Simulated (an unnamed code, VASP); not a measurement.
# MnSe in two plane-wave programs, part 2 of 2

Aim: how closely do two programs agree when they are given the same cell, functional and k mesh?  The cell comes out of the VASP series on this material, whose earlier steps may have relaxed, scaled or displaced it; both programs get it as it stands.

VASP 6.6.1 and the unnamed code.

So far: Starting point; VASP: relaxation of cell and atoms, PBEsol.

## Step 3: unnamed code: relaxation of cell and atoms, PBEsol

Level of this step: the unnamed code beside VASP: Kohn-Sham DFT, plane waves, PBEsol (unnamed code).

The unnamed code runs on its default PAW (the set named soft_2) files.

The same cell, functional, mesh and smearing now go to the unnamed code, which takes its cutoff from its data sets.

Input file input.yaml:

```yaml
crystal:
  lattice:
    - [0.0, 2.6532555482, 2.6532555482]
    - [2.6532555482, 0.0, 2.6532555482]
    - [5.2890067412, 5.2890067412, 0.0175043551]
  atoms:
    - { symbol: Se, position: [0.5, 0.5, 0.25] }
    - { symbol: Se, position: [0.5, 0.5, 0.75] }
    - { symbol: Mn, position: [0.0, 0.0, 0.0], spin: 4.0 }
    - { symbol: Mn, position: [0.0, 0.0, 0.5], spin: -4.0 }
hamiltonian:
  xc: pbesol
  pseudopotentials: { kind: paw }
magnetization:
  spin_polarized: true
kpoints:
  mp_grid: { grid: [8, 8, 8] }
scf:
  occupations: { method: gaussian, width: 0.03 }
relax:
  f_tol: 0.01
  max_steps: 60
  cell: { stress_tol: 0.05 }
output:
  forces: true
  stress: true
```

The run is started by

```bash
> dft run input.yaml --threads 4 --pin off --max-ram 9216MiB --backend cpu --events-out ev --progress --plain --runs-dir out
```

Numbers of over 12 decimals in the logs are rounded to 6 here.

Output:

```text
Engine: dft, aarch64-unknown-linux-gnu
Pseudopotentials: kind: paw
Pseudopotential: Se, paw, valence charge 16, recommended cutoff 420 eV (normal), Se.paw
Pseudopotential: Mn, paw, valence charge 15, recommended cutoff 420 eV (normal), Mn.paw
Functional definition: PBEsol
  exchange = pbesol_x
  correlation = pbesol_c
Crystal: 4 atoms, lattice volume = 74.344 Å³
Basis set: ecut = 420 eV, 1443 PW (Γ), exchange–correlation on 54×54×100 points (8 copies of the dense FFT grid, shifted against one another)
Bands: 42, of which v1, the nominal top of the filled ones, is band 31 counted from 1 (30 counted from 0)
Symmetry: 12 space group operations
Space group: R-3m (ITA 166), of the structure as read, at distance tolerance 4.2e-5 Å
Magnetic group: BNS 166.102 (UNI 1332), of the structure as read, at distance tolerance 4.2e-5 Å
k-points: 65 of 512
Non-local potential: Se, projectors of the file, l = 0: 2, l = 1: 2, l = 2: 3, l = 3: 1
Non-local potential: Mn, projectors of the file, l = 0: 3, l = 1: 2, l = 2: 3, l = 3: 1
PAW form: soft (Blöchl's): semilocal exchange-correlation on the pseudo side does not see the compensation charge
PAW frozen core: Se, regenerated for the run's functional, and the local potential with it (the file was generated under x = pbe(κ = 0.804, μ = 0.219515), c = pbe(β = 0.066725))
PAW frozen core: Mn, regenerated for the run's functional, and the local potential with it (the file was generated under x = pbe(κ = 0.804, μ = 0.219515), c = pbe(β = 0.066725))
PAW one-centre angular grid: Se, 590 points (default); XC on 64 Gauss nodes
PAW one-centre angular grid: Mn, 590 points (default); XC on 64 Gauss nodes
Initial density: superposition of atomic densities (chi_scale 0.1, normalization cell, long waves kept (reshape's long-wave potential 0.00 eV rms))
Starting moments: Σ|m| = 8 μB on 2 of 4 sites
Starting magnetic order: antiferromagnet; a translation exchanges its spin sublattices: spin-degenerate at every k-point
Initial wavefunctions: pseudopotential atomic-orbital guess
Functional: x = pbesol(κ = 0.804, μ = 0.123457), c = pbesol(β = 0.046)
SCF iter   1: F=—  HF=-18587.865240 eV  |F-HF|=—  |Δ(HF+E_count)|=         —  Δρ=7.85e-2 (↑7.85e-2 ↓7.85e-2)  dr2=1.72e1  dr2_m=4.75e-1  M=0.000 μB ∫|m|=7.990 μB  β_m=0.30  ethr=3.10e-3  ⟨swp⟩=4.8  Hψ=9327  notcnv=0  defer=5
Mixer restart at iter 1: flushing history
preconditioner: auto → Kerker (q_TF=auto, 2.647 Å⁻¹)  [metal: Δε(μ)=0.007 eV  Ē_g=8.362 eV  σ=0.030 eV  W_gap=0.14  n_scr=28 (ndim 8)  ℏωp=22.0 eV  f_vac=0.000  D(μ)=3.42/eV (n_scr^D=28)]
spin=Collinear: Kerker preconditioning applied to the charge; magnetization (m = ρ↑ − ρ↓) channel mixes plain (no charge-response kernel on spin).
SCF iter   2: F=—  HF=-18587.397369 eV  |F-HF|=—  |Δ(HF+E_count)|=   4.68e-1  Δρ=3.65e-2 (↑3.65e-2 ↓3.65e-2)  dr2=4.34e0  dr2_m=1.81e-1  M=0.000 μB ∫|m|=8.195 μB  β_m=0.41  ethr=3.10e-3  ⟨swp⟩=3.0  Hψ=5911  notcnv=0  defer=307
SCF iter   3: F=—  HF=-18587.190951 eV  |F-HF|=—  |Δ(HF+E_count)|=   2.06e-1  Δρ=1.34e-2 (↑1.34e-2 ↓1.34e-2)  dr2=5.93e-1  dr2_m=2.78e-2  M=0.000 μB ∫|m|=8.351 μB  β_m=0.60  ethr=3.10e-3  ⟨swp⟩=2.6  Hψ=4099  notcnv=0  defer=296
SCF iter   4: F=—  HF=-18586.976474 eV  |F-HF|=—  |Δ(HF+E_count)|=   2.14e-1  Δρ=6.70e-3 (↑6.70e-3 ↓6.70e-3)  dr2=6.19e-2  dr2_m=4.56e-3  M=0.000 μB ∫|m|=8.549 μB  β_m=0.80  ethr=9.56e-4  ⟨swp⟩=3.2  Hψ=4677  notcnv=0  defer=286
SCF iter   5: F=—  HF=-18587.040797 eV  |F-HF|=—  |Δ(HF+E_count)|=         —  Δρ=3.24e-3 (↑3.24e-3 ↓3.24e-3)  dr2=8.81e-3  dr2_m=5.53e-3  M=0.000 μB ∫|m|=8.652 μB  β_m=0.80  ethr=9.98e-5  ⟨swp⟩=3.0  Hψ=4245  notcnv=0  defer=293
Mixer restart at iter 5: flushing history
SCF iter   6: F=—  HF=-18587.040897 eV  |F-HF|=—  |Δ(HF+E_count)|=   1.00e-4  Δρ=1.25e-3 (↑1.25e-3 ↓1.25e-3)  dr2=7.00e-4  dr2_m=7.80e-4  M=0.000 μB ∫|m|=8.656 μB  β_m=0.89  ethr=1.42e-5  ⟨swp⟩=2.0  Hψ=4842  notcnv=0  defer=293
SCF iter   7: F=—  HF=-18587.040494 eV  |F-HF|=—  |Δ(HF+E_count)|=   4.03e-4  Δρ=5.09e-4 (↑5.09e-4 ↓5.09e-4)  dr2=8.11e-4  dr2_m=4.86e-6  M=0.000 μB ∫|m|=8.657 μB  β_m=0.79  ethr=1.13e-6  ⟨swp⟩=2.0  Hψ=5245  notcnv=0  defer=304
SCF iter   8: F=—  HF=-18587.040163 eV  |F-HF|=—  |Δ(HF+E_count)|=   3.32e-4  Δρ=1.61e-4 (↑1.61e-4 ↓1.61e-4)  dr2=5.31e-5  dr2_m=6.95e-7  M=0.000 μB ∫|m|=8.656 μB  β_m=0.89  ethr=1.13e-6  ⟨swp⟩=2.0  Hψ=4971  notcnv=0  defer=299
SCF iter   9: F=—  HF=-18587.040186 eV  |F-HF|=—  |Δ(HF+E_count)|=   2.33e-5  Δρ=8.58e-5 (↑8.58e-5 ↓8.58e-5)  dr2=6.49e-6  dr2_m=2.89e-6  M=0.000 μB ∫|m|=8.654 μB  β_m=0.81  ethr=8.57e-8  ⟨swp⟩=2.0  Hψ=4631  notcnv=0  defer=302
SCF iter  10: F=—  HF=-18587.040180 eV  |F-HF|=—  |Δ(HF+E_count)|=   5.47e-6  Δρ=2.53e-5 (↑2.53e-5 ↓2.53e-5)  dr2=1.70e-6  dr2_m=2.67e-8  M=0.000 μB ∫|m|=8.654 μB  β_m=0.91  ethr=1.05e-8  ⟨swp⟩=2.0  Hψ=4420  notcnv=0  defer=302
SCF iter  11: F=—  HF=-18587.040181 eV  |F-HF|=—  |Δ(HF+E_count)|=   9.15e-7  Δρ=1.01e-5 (↑1.01e-5 ↓1.01e-5)  dr2=2.02e-7  dr2_m=3.92e-9  M=0.000 μB ∫|m|=8.654 μB  β_m=0.95  ethr=2.75e-9  ⟨swp⟩=2.0  Hψ=3442  notcnv=0  defer=302
SCF iter  12: F=-18587.040181 eV  HF=-18587.040181 eV  |F-HF|=4.06e-9  |Δ(HF+E_count)|=   1.01e-8  Δρ=1.46e-6 (↑1.46e-6 ↓1.46e-6)  dr2=6.61e-9  dr2_m=6.16e-11  M=0.000 μB ∫|m|=8.654 μB  ethr=1.61e-10  ⟨swp⟩=3.0  Hψ=9213  notcnv=0
SCF 1 converged in 12 iterations: F = -18587.040181 eV  dr2 = 6.61e-9
  greatest PAW one-centre occupation: 1.003 electrons in one spin orbital (limit 2), on the Mn atom at site 3 (counted from 0), in its partial waves of l = 1
relax step   1: F+E_penalty+E_count = -18587.04018125 eV  Δ(F+E_penalty+E_count) = +0.000e0 eV  max|allowed force component| = 3.155e-30 eV/Å  Δτ_max = 0.0000 Å  P = -0.116 GPa  Ω = 74.344 Å³  (12 SCF iters, dr2 threshold 1.00e-7 eV, accepted)
[...]
relax step   2: F+E_penalty+E_count = -18587.04024978 eV  Δ(F+E_penalty+E_count) = -6.853e-5 eV  max|allowed force component| = 4.946e-29 eV/Å  Δτ_max = 0.0000 Å  P = +0.006 GPa  Ω = 74.221 Å³  energy of the carried Pulay correction = +2.653e-5 eV  (6 SCF iters, dr2 threshold 3.50e-8 eV, accepted)
[...]
relax step   3: F+E_penalty+E_count = -18587.04022307 eV  Δ(F+E_penalty+E_count) = +2.671e-5 eV  max|allowed force component| = 5.051e-29 eV/Å  Δτ_max = 0.0000 Å  P = +0.007 GPa  Ω = 74.221 Å³  stress off target by 7.95e-3 GPa  SCF on the basis re-selected at this cell (its energy is not comparable with the rows above)  (5 SCF iters)
basis re-selected at this cell: Δ(F+E_penalty+E_count) = +2.671e-5 eV, ΔP = +0.000 GPa vs the last step (what re-selecting the basis moved, of the pressure what is left beyond the Pulay correction that the steps carried, after the strain that the cell walked since its last selection, with what the two solves' SCF thresholds leave and, on support functions, any second-order correction that the steps lacked; it is no m [...]
SCF converged after 5 iterations
Magnetization: 0.0000 μB (31.0000 up, 31.0000 down)
Absolute magnetization: 8.6558 μB (∫|ρ↑−ρ↓|, with the PAW one-centre terms)
Spin contamination: 4.5621 ħ² per cell (⟨S²⟩ above its minimum at these occupations)
Per-site moments (μB) at R_I (Å): [(7.205972839603975e-16, 1.092065), (-7.237726275581565e-16, 1.092065), (4.058925, 1.092065), (-4.058925, 1.092065)]
Free energy (F): -18587.040223 eV
Harris-Foulkes:  -18587.040223 eV  (|F-HF|=3.64e-12)
Internal energy: -18587.040223 eV  (E = F + TS)
E sigma→0 (E₀):  -18587.040223 eV
Fermi energy:    12.362822 eV
--- Per-component energies (eV) ---
  E_band       = -1224.759819
  E_kinetic    = 841.481642
  E_local      = -8501.750728  (includes V_loc(G=0)·N_el)
  E_nonlocal   = -677.848355
  E_hartree    = 3887.886414
  E_xc         = -428.547368
  E_vxc        = -481.265259  (∫ρ·V_xc dr)
  E_paw        = -6290.559818  (= ΣΔE_a)
  E_vpaw       = -181.148596  (= ΣTr[D̂ρ^β])
  E_aug_tail   = -0.001315  (compensation charges beyond the density's cutoff)
  E_ewald      = -7420.056897
  E_core_change = 2.356201  (= ΣΔE_core)
  E_smearing   = -0.000000  (= −TS)
  E_closure    = -0.000000  (closes the sum)
  Σ components = -18587.040223   (vs F -18587.040223, Δ=0.00e0)
--- Forces (eV/Å), atoms counted from 1 ---
  atom   1  Se     0.00000000     0.00000000    -0.00000000
  atom   2  Se    -0.00000000    -0.00000000     0.00000000
  atom   3  Mn     0.00000000     0.00000000     0.00000000
  atom   4  Mn     0.00000000     0.00000000     0.00000000
  max |Σ_I F_I| component: 4.63e-29 eV/Å
--- Stress (GPa, compression-positive) ---
        0.006798       0.000576      -0.000576
        0.000576       0.006798      -0.000576
       -0.000576      -0.000576       0.006798
  P = ⅓ Tr σ = 0.0068 GPa (0.068 kbar)
--- Relaxed structure (2 steps of the walk, 2 accepted, 1 SCFs on fresh bases) ---
  F+E_penalty+E_count = -18587.04022307 eV   max|allowed force component| = 5.051e-29 eV/Å   (the final SCF, on the basis selected at the relaxed cell)
  cell:  # Å, volume = 74.2208 Å³
    - [1.255555433384535e-11, 2.651864, 2.651864]
    - [2.651864, 1.255555433384535e-11, 2.651864]
    - [5.285960, 5.285960, 0.017769]
  atoms:
    - { symbol: Se, position: [0.5, 0.5, 0.250000] }
    - { symbol: Se, position: [0.5, 0.5, 0.75] }
    - { symbol: Mn, position: [0, 0, 0] }
    - { symbol: Mn, position: [0, 0, 0.5] }
```

It took 13 s on 4 threads of Arm Neoverse V2, shared host; peak memory 0.61 GiB; 45 s of CPU time.

## Step 4: Side by side

Known differences besides the PAW data sets themselves: both relaxations stop at a tolerance, which leaves soft axes loose, and VASP keeps its plane-wave basis; the data sets hold 62 valence electrons in the unnamed code (default PAW (the set named soft_2) files) and 38 in VASP; the cutoff is 420 eV in the unnamed code and 450 eV in VASP; the unnamed code makes its cores anew for this functional, VASP keeps those of its PBE data sets; VASP leaves aspherical gradient terms in its spheres out (LASPH is not set), the unnamed code keeps them; the unnamed code adds a Pulay correction to the stress that steers its cell, VASP none; site moments are counted in spheres of each program's own size. Total energies have different zeros and are not compared.

The two programs side by side:

```
                                         quantity  unnamed  VASP  difference
                                      volume (Å³)   74.22  74.08     +0.19 %
edge a after relaxation, in the typed setting (Å)   3.750  3.748     +0.07 %
edge c after relaxation, in the typed setting (Å)   7.476  7.471     +0.06 %
                               moment on Mn4 (μB)   -4.06  -4.08       +0.02
                               moment on Mn3 (μB)    4.06   4.08       -0.02
```

The walks stopped with 0.01 GPa left in the unnamed code and 0.02 GPa in VASP; each walk ends within a tolerance, so the volume difference is uncertain by about these residues over the bulk modulus, most in soft cells.

## Step 5: unnamed code: relaxation of cell and atoms, PBEsol with D3(BJ)

The relaxed volume is the usual yardstick between codes: its relative difference is about their pressure difference at one cell divided by the bulk modulus. The cell compared in this pair holds 70.75 Å³, against 74.34 Å³ for the pair before.

The cell comes out of the VASP series on this material, whose earlier steps may have relaxed, scaled or displaced it; both programs get it as it stands.

input.yaml, the sections that differ from step 3:

```yaml
crystal:
  lattice:
    - [0.0, 2.6073271098, 2.6073271098]
    - [2.6073271098, 0.0, 2.6073271098]
    - [5.2070544689, 5.2070544689, 0.0075997507]
  atoms:
    - { symbol: Se, position: [0.5, 0.5, 0.25] }
    - { symbol: Se, position: [0.5, 0.5, 0.75] }
    - { symbol: Mn, position: [0.0, 0.0, 0.0], spin: 4.0 }
    - { symbol: Mn, position: [0.0, 0.0, 0.5], spin: -4.0 }
hamiltonian:
  xc: pbesol
  pseudopotentials: { kind: paw }
  dispersion: d3bj
# magnetization, kpoints, scf, relax, output: as in step 3
```

Output:

```text
[...]
Crystal: 4 atoms, lattice volume = 70.745 Å³
Basis set: ecut = 420 eV, 1401 PW (Γ), exchange–correlation on 50×50×100 points (8 copies of the dense FFT grid, shifted against one another)
Bands: 42, of which v1, the nominal top of the filled ones, is band 31 counted from 1 (30 counted from 0)
Symmetry: 12 space group operations
[...]
--- Relaxed structure (2 steps of the walk, 2 accepted, 1 SCFs on fresh bases) ---
[...]
cell:  # Å, volume = 70.6005 Å³
    - [0.0, 2.607508, 2.607508]
    - [2.607508, -4.336808689942018e-19, 2.607508]
    - [5.199609, 5.199609, 0.015407]
  atoms:
    - { symbol: Se, position: [0.5, 0.5, 0.250000] }
    - { symbol: Se, position: [0.5, 0.5, 0.750000] }
    - { symbol: Mn, position: [0, 0, 0] }
    - { symbol: Mn, position: [0, 0, 0.5] }
[key lines of the parts left out:]
SCF converged after 5 iterations
Magnetization: 0.0000 μB (31.0000 up, 31.0000 down)
Free energy (F): -18588.753164 eV
Fermi energy:    13.220691 eV
P = ⅓ Tr σ = -0.0087 GPa (-0.087 kbar)
```

Elapsed: 13 s, on 4 threads; peak memory 0.6 GiB.

## Step 6: VASP: relaxation of cell and atoms, PBEsol with D3(BJ)

The same cell, functional, mesh and smearing now go to VASP, with its own data sets and cutoff.

Input file INCAR:

```
SYSTEM = MnSe
PREC = Accurate
ENCUT = 450
EDIFF = 1E-06
NELM = 100
ISMEAR = 0
SIGMA = 0.03
LREAL = .FALSE.
ALGO = Normal
GGA = PS
IVDW = 12
NBANDS = 27
ISPIN = 2
MAGMOM = 0 0 4 -4
LMAXMIX = 4
LORBIT = 11
LWAVE = .FALSE.
LCHARG = .FALSE.
KPAR = 4
IBRION = 2
NSW = 50
ISIF = 3
EDIFFG = -0.006
```

Input file POSCAR:

```
MnSe
1.0
    0.0000000000      2.6073271098      2.6073271098
    2.6073271098      0.0000000000      2.6073271098
    5.2070544689      5.2070544689      0.0075997507
Se Mn
2 2
Direct
    0.5000000000      0.5000000000      0.2500000000
    0.5000000000      0.5000000000      0.7500000000
    0.0000000000      0.0000000000      0.0000000000
    0.0000000000      0.0000000000      0.5000000000
```

Input file KPOINTS:

```
Automatic mesh
0
Gamma
8 8 8
0 0 0
```

The projector-augmented-wave data sets are Se and Mn_pv (PBE family, release 64).

The run is started by

```bash
> mpirun -np 4 vasp_std
```

Output:

```text
[banner, memory and clock lines left out]
running    4 mpi-ranks, on    1 nodes
[...]
[... a notice as in an earlier step ...]

 LDA part: xc-table for (Slater+PW92), standard interpolation
 POSCAR, INCAR and KPOINTS ok, starting setup
[...]
entering main loop
       N       E                     dE             d eps       ncg     rms          rms(c)
DAV:   1     0.348830332983E+03    0.34883E+03   -0.19438E+04  7580   0.136E+03
DAV:   2    -0.467370783312E+01   -0.35350E+03   -0.34206E+03  7104   0.395E+02
DAV:   3    -0.293794538366E+02   -0.24706E+02   -0.24153E+02  8069   0.109E+02
DAV:   4    -0.300082090645E+02   -0.62876E+00   -0.62656E+00  7933   0.169E+01
[...]
DAV:  13    -0.282287057965E+02   -0.13187E-05   -0.27410E-05  7990   0.344E-02    0.313E-02
DAV:  14    -0.282287078059E+02   -0.20095E-05   -0.58747E-06  7489   0.275E-02    0.115E-02
DAV:  15    -0.282287085887E+02   -0.78278E-06   -0.16718E-06  5363   0.936E-03
   1 F= -.29982128E+02 E0= -.29982108E+02  d E =-.299821E+02  mag=     0.0000
[...]
N       E                     dE             d eps       ncg     rms          rms(c)
DAV:   1    -0.282298684697E+02   -0.11607E-02   -0.13174E-01  7401   0.422E+00    0.832E-01
DAV:   2    -0.282229316786E+02    0.69368E-02   -0.45625E-02  7449   0.258E+00    0.758E-01
DAV:   3    -0.282224310813E+02    0.50060E-03   -0.20701E-03  7410   0.556E-01    0.139E-01
DAV:   4    -0.282221896490E+02    0.24143E-03   -0.98372E-04  8438   0.220E-01    0.864E-02
DAV:   5    -0.282221321321E+02    0.57517E-04   -0.29518E-04  7655   0.148E-01    0.478E-02
DAV:   6    -0.282221263333E+02    0.57988E-05   -0.20865E-05  7480   0.308E-02    0.148E-02
DAV:   7    -0.282221263546E+02   -0.21274E-07   -0.37680E-06  6505   0.159E-02
   2 F= -.29982294E+02 E0= -.29982257E+02  d E =-.166111E-03  mag=    -0.0000
 trial-energy change:   -0.000166  1 .order   -0.000185   -0.000398    0.000028
 step:   0.9128(harm=  0.9336)  dis= 0.00000  next Energy=   -29.982296 (dE=-0.167E-03)
 reached required accuracy - stopping structural energy minimisation
```

OUTCAR, selected parts (step 6):

```text
 Edisp (eV)   -1.75342

 Edisp (eV)   -1.76017

  Total       0.00979     0.00979     0.00979    -0.00809     0.00809     0.00809
  in kB       0.22256     0.22256     0.22256    -0.18384     0.18384     0.18384
  external pressure =        0.22 kB  Pullay stress =        0.00 kB

 POSITION                                       TOTAL-FORCE (eV/Angst)
 -----------------------------------------------------------------------------------
      2.60219      2.60219      2.60687        -0.000000     -0.000000     -0.000000
      5.20205      5.20205      2.61154        -0.000000     -0.000000     -0.000000
      2.60453      2.60453      5.20906        -0.000000     -0.000000     -0.000000
      2.59985      2.59985      0.00468         0.000000      0.000000      0.000000
 -----------------------------------------------------------------------------------
    total drift:                                0.000000      0.000000      0.000000

  FREE ENERGIE OF THE ION-ELECTRON SYSTEM (eV)
  ---------------------------------------------------
  free  energy   TOTEN  =       -29.9822942746 eV

  energy  without entropy=      -29.9822203060  energy(sigma->0) =      -29.98225729

 magnetization (x)
# of ion       s       p       d       tot
------------------------------------------
    1        0.000   0.000   0.000   0.000
    2        0.000   0.000   0.000   0.000
    3        0.015   0.015   3.973   4.003
    4       -0.015  -0.015  -3.973  -4.003
--------------------------------------------------
tot          0.000   0.000   0.000   0.000

[... 2 parts as in an earlier step ...]

[... 2 further parts left out ...]
[key lines of the parts left out:]
E-fermi :   7.0035
```

The gap is under twice the smearing width, so the edge states are partly filled and the run can't tell a small gap from a semimetal.

## Step 7: Differences

The two programs side by side:

```
                                         quantity  unnamed  VASP  difference
                                      volume (Å³)   70.60  70.48     +0.17 %
edge a after relaxation, in the typed setting (Å)   3.688  3.683     +0.11 %
edge c after relaxation, in the typed setting (Å)   7.353  7.354     +0.00 %
                               moment on Mn4 (μB)   -3.97  -4.00       +0.04
                               moment on Mn3 (μB)    3.97   4.00       -0.04
```

The walks stopped with -0.01 GPa left in the unnamed code and 0.02 GPa in VASP; each walk ends within a tolerance, so the volume difference is uncertain by about these residues over the bulk modulus, most in soft cells.

## Step 8: Outcome

| Property | Result |
| --- | --- |
| difference in volume (relaxation of cell and atoms, PBEsol) | 0.19 % |
| difference in volume (relaxation of cell and atoms, PBEsol with D3(BJ)) | 0.17 % |

**Reading.** The difference in volume is 0.19 % (relaxation of cell and atoms, PBEsol), within the 1.2 % picked in this series as the mark of a large difference, as far as the stopping tolerances let one tell. Differences of this kind measure data sets and numerical settings, not the functional's error against experiment.

[Lines on the potential files, build, host, timing and source positions are cut from VASP's logs without a mark.]

[Logs are printed without paths, hosts, clocks, repeated set-up lines and the standing remarks that a program may print on its own settings, such as how far it seeks lower states.]

[Hosts, paths, dates, database ids (printed as entryN), source tags and the programs' standing remarks are cut or masked in the printed files.]
